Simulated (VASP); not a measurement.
# YTe (Fm-3m) in VASP: further runs, part 3 of 3

VASP 6.6.1. The steps go on from the part before.

### 6 Relaxation of cell and atoms, PBEsol, target pressure 10 GPa, at which the enthalpy is minimised

This run uses another cell than the first one, of 28.09 Å³/atom.

File INCAR:

```
SYSTEM = YTe
PREC = Accurate ; ENCUT = 600
EDIFF = 1E-7 ; ISMEAR = -1
SIGMA = 0.08 ; LREAL = .False.
LASPH = .True. ; NELM = 80
ALGO = Normal ; ISIF = 3
LWAVE = .False. ; LCHARG = .False.
GGA = PS ; IBRION = 2
NSW = 100 ; EDIFFG = -0.002
PSTRESS = 100.0
```

File KPOINTS:

```
regular mesh
0
Gamma
  12 12 12
  0 0 0
```

File POSCAR:

```
YTe
1.0
    0.0000000000      3.0400000000      3.0400000000
    3.0400000000      0.0000000000      3.0400000000
    3.0400000000      3.0400000000      0.0000000000
Y Te
1 1
Direct
    0.5000000000      0.5000000000      0.5000000000
    0.0000000000      0.0000000000      0.0000000000
```

Potentials or basis: VASP PAW PBE potentials, release 64 (Y_sv, Te).

Started as:

```bash
$ cat potpaw_PBE.64/Y_sv/POTCAR potpaw_PBE.64/Te/POTCAR > POTCAR
$ mpirun -np 1 vasp_std > vasp.out
```

OUTCAR:

```text
SYSTEM = YTe
   PREC = Accurate
   ENCUT = 600
   EDIFF = 1E-7
   ISMEAR = -1
   LREAL = .False.
   LASPH = .True.
   NELM = 80
   ISIF = 3
   GGA = PS
   IBRION = 2
   NSW = 100
   EDIFFG = -0.002
   PSTRESS = 100.0

 ion  position               nearest neighbor table
   1  0.500  0.500  0.500-   2 3.04   2 3.04   2 3.04   2 3.04   2 3.04   2 3.04
   2  0.000  0.000  0.000-   1 3.04   1 3.04   1 3.04   1 3.04   1 3.04   1 3.04

  LATTYP: Found a face centered cubic cell.
 ALAT       =     6.0800000000

  Lattice vectors:

 A1 = (   0.0000000000,   3.0400000000,   3.0400000000)
 A2 = (   3.0400000000,   0.0000000000,   3.0400000000)
 A3 = (   3.0400000000,   3.0400000000,   0.0000000000)

Analysis of symmetry for initial positions (statically):
=====================================================================
 Subroutine PRICEL returns:
[... 420 lines left out ...]
      3     -15.4109      2.00000
      4     -15.4109      2.00000
      5      -5.7494      2.00000
      6       5.9469      2.00000
      7       5.9469      2.00000
      8       5.9469      2.00000
      9       7.5652      1.98045
     10       7.5652      1.98045
     11       7.5652      1.98045
     12       8.3463      0.01159
[... 331 lines left out ...]
 k-point    24 :      -0.4167    0.1667    0.0000
  band No.  band energies     occupation
      1     -35.3300      2.00000
      2     -15.6340      2.00000
      3     -15.4615      2.00000
      4     -15.4270      2.00000
      5      -4.2928      2.00000
      6       1.5412      2.00000
      7       3.3928      2.00000
      8       3.6320      2.00000
      9       9.1526      0.00000
     10       9.6924      0.00000
     11       9.7767      0.00000
     12      11.3749      0.00000

 [... further k-points ...]

------------------------ aborting loop because EDIFF is reached ----------------------------------------

  FORCE on cell =-STRESS in cart. coord.  units (eV):
  Direction    XX          YY          ZZ          XY          YZ          ZX
  --------------------------------------------------------------------------------------
  -------------------------------------------------------------------------------------
  Total        3.1351470      3.1351470      3.1351470     -0.0000000      0.0000000      0.0000000
  in kB      100.1214304    100.1214304    100.1214304     -0.0000000      0.0000000      0.0000000
  external PRESSURE =       0.1214304 kB  Pullay stress =     100.0000000 kB
[... 21 lines left out ...]
  energy  without entropy=      -12.9153037938  energy(sigma->0) =      -12.92413139

  enthalpy is  TOTEN    =        -9.8016143669 eV   P V=        3.1313446190

 reached required accuracy - stopping structural energy minimisation
```

CONTCAR:

```text
YTe
   1.00000000000000
    -0.0000000000000000    2.9273219171935447    2.9273219171935447
     2.9273219171935452    0.0000000000000000    2.9273219171935447
     2.9273219171935452    2.9273219171935447    0.0000000000000000
  Y               Te
     1     1
Direct
     0.5000000000000000    0.5000000000000000    0.5000000000000000
     0.0000000000000000    0.0000000000000000    0.0000000000000000

  0.00000000E+00  0.00000000E+00  0.00000000E+00
  0.00000000E+00  0.00000000E+00  0.00000000E+00
```

It took 11 min on 1 thread of Intel Xeon 8259CL, shared host; peak memory 0.29 GiB.

What came out:

| Item | Value |
| --- | --- |
| Free energy | -12.9330 eV |
| Relaxed volume | 25.08 Å³/atom |
| Relaxed cell | a = 4.140 Å, b = 4.140 Å, c = 4.140 Å, α = 60.00°, β = 60.00°, γ = 60.00° |
| Space group after relaxing (to 0.1 Å) | Fm-3m (No. 225) |
| Energy change on relaxing (the run minimises the enthalpy) | +85.8 meV/atom |
| Ionic steps | 7 |
| Pressure after relaxing | 10.0 GPa |
| Band gap on the k mesh | zero (an odd number of electrons rules out a gap without spin polarisation) |

The path:
| step | energy change (eV) | largest force (eV/Å) | pressure (GPa) | volume (Å³) |
| --- | --- | --- | --- | --- |
| 1 | 0.0000 | 0.0000 | 0.07 | 56.19 |
| 2 | 1.0292 | 0.0000 | 31.81 | 43.18 |
| 3 | 0.1582 | 0.0000 | 9.54 | 50.39 |
| 4 | 0.1692 | 0.0000 | 9.93 | 50.21 |
| 5 | 0.1764 | 0.0000 | 10.24 | 50.09 |
| 6 | 0.1613 | 0.0000 | 9.71 | 50.34 |
| 7 | 0.1716 | 0.0000 | 10.01 | 50.17 |

Final structure:
```yaml
crystal:
  lattice:
    - [0.00000, 2.92732, 2.92732]
    - [2.92732, 0.00000, 2.92732]
    - [2.92732, 2.92732, 0.00000]
  atoms:
    - { symbol: Y, position: [0.50000, 0.50000, 0.50000] }
    - { symbol: Te, position: [0.00000, 0.00000, 0.00000] }
```

Caveat: the cell is relaxed towards a set pressure, so the run minimises the enthalpy, not the energy; the PAW data sets were made with another functional, which shifts forces and pressure a little; spin-orbit coupling is left out, which moves the levels of the heavy elements; an odd number of electrons without spin polarisation forces a metal; a magnetic or distorted state may lie lower.

### 7 Relaxation of cell and atoms, PBEsol, target pressure 10 GPa, at which the enthalpy is minimised

This run uses another cell than the first one, of 28.09 Å³/atom.

File INCAR:

```
ALGO = Normal
EDIFF = 1E-6
EDIFFG = -0.002
ENCUT = 600
GGA = PS
IBRION = 2
ISIF = 3
ISMEAR = -4
LASPH = True
LCHARG = False
LREAL = False
LWAVE = False
NELM = 100
NSW = 100
PREC = Accurate
PSTRESS = 100.0
SIGMA = 0.1
```

File KPOINTS:

```
k-points
0
Gamma
  12 12 12
```

POSCAR is that of step 6.

Started as:

```bash
$ cat potpaw_PBE.64/Y_sv/POTCAR potpaw_PBE.64/Te/POTCAR > POTCAR
$ mpirun -np 1 vasp_std > vasp.out
```

Run time: 8.4 min. Hardware: 1 thread of Intel Xeon 8259CL, shared host; peak memory 0.29 GiB.

Results (log left out):

| Quantity | Value |
| --- | --- |
| Free energy | -12.8809 eV |
| Relaxed volume | 25.11 Å³/atom |
| Relaxed cell | a = 4.141 Å, b = 4.141 Å, c = 4.141 Å, α = 60.00°, β = 60.00°, γ = 60.00° |
| Space group after relaxing (to 0.1 Å) | Fm-3m (No. 225) |
| Energy change on relaxing (the run minimises the enthalpy) | +85.9 meV/atom |
| Ionic steps | 7 |
| Pressure after relaxing | 10.0 GPa |
| Band gap on the k mesh | zero (an odd number of electrons rules out a gap without spin polarisation) |

The path:
| step | energy change (eV) | largest force (eV/Å) | pressure (GPa) | volume (Å³) |
| --- | --- | --- | --- | --- |
| 1 | 0.0000 | 0.0000 | 0.17 | 56.19 |
| 2 | 1.0137 | 0.0000 | 31.36 | 43.31 |
| 3 | 0.1590 | 0.0000 | 9.57 | 50.44 |
| 4 | 0.1695 | 0.0000 | 9.92 | 50.26 |
| 5 | 0.1766 | 0.0000 | 10.17 | 50.15 |
| 6 | 0.1658 | 0.0000 | 9.79 | 50.33 |
| 7 | 0.1717 | 0.0000 | 10.00 | 50.23 |

Final structure:
```cif
data_structure
_symmetry_space_group_name_H-M 'P 1'
_symmetry_Int_Tables_number 1
_cell_length_a 4.1415
_cell_length_b 4.1415
_cell_length_c 4.1415
_cell_angle_alpha 60.000
_cell_angle_beta 60.000
_cell_angle_gamma 60.000
_cell_volume 50.23
loop_
_atom_site_label
_atom_site_type_symbol
_atom_site_fract_x
_atom_site_fract_y
_atom_site_fract_z
_atom_site_occupancy
Y1 Y 0.50000 0.50000 0.50000 1
Te1 Te 0.00000 0.00000 0.00000 1
```

Levels at points of the mesh, in eV from the Fermi level:
| k point | band 7 | band 8 | band 9 | band 10 | band 11 | band 12 |
| --- | --- | --- | --- | --- | --- | --- |
| (0.00, 0.00, 0.00) | -2.02 | -2.02 | -0.40 | -0.40 | -0.40 | 0.38 |
| (0.50, 0.00, 0.00) | -4.42 | -4.42 | 1.74 | 2.01 | 2.01 | 2.26 |
| (0.50, 0.50, 0.00) | -3.29 | -3.29 | -2.31 | 1.47 | 2.03 | 2.97 |

Caveat: the cell is relaxed towards a set pressure, so the run minimises the enthalpy, not the energy; the PAW data sets were made with another functional, which shifts forces and pressure a little; spin-orbit coupling is left out, which moves the levels of the heavy elements; an odd number of electrons without spin polarisation forces a metal; a magnetic or distorted state may lie lower; tetrahedron occupations give inexact forces and stress in metals.

### 8 The runs side by side

| task | cell | cutoff (eV) | smearing | gap on the mesh (eV) | pressure (GPa) |
| --- | --- | --- | --- | --- | --- |
| single point | a = 4.140 Å, angles 60.0°, 2 atoms | 520 | fermi-dirac 0.08 eV | none | 10.1 |
| single point | a = 4.141 Å, angles 60.0°, 2 atoms | 520 | tetrahedron | none | 10.0 |
| single point | a = 4.299 Å, angles 60.0°, 2 atoms | 520 | fermi-dirac 0.08 eV | none | 0.1 |
| relaxation of cell and atoms | relaxed from a = 4.299 Å, angles 60.0°, 2 atoms | 600 | fermi-dirac 0.08 eV | none | 0.0 |
| relaxation of cell and atoms | relaxed to 10 GPa from a = 4.299 Å, angles 60.0°, 2 atoms | 600 | fermi-dirac 0.08 eV | none | 10.0 |
| relaxation of cell and atoms | relaxed to 10 GPa from a = 4.299 Å, angles 60.0°, 2 atoms | 600 | tetrahedron | none | 10.0 |

Alike in all rows: level PBEsol; potentials or basis VASP PAW PBE potentials, release 64 (Y_sv, Te); no spin polarisation; k mesh 12 × 12 × 12.

Caveats: the PAW data sets were made with another functional, which shifts forces and pressure a little; spin-orbit coupling is left out, which moves the levels of the heavy elements; an odd number of electrons without spin polarisation forces a metal; a magnetic or distorted state may lie lower; the cell stands under pressure (at least some runs); tetrahedron occupations give inexact forces and stress in metals (at least some runs); the cell is relaxed towards a set pressure, so the run minimises the enthalpy, not the energy (at least some runs).

Total energies depend on the potentials used, so only differences within one code and one set of settings carry meaning.
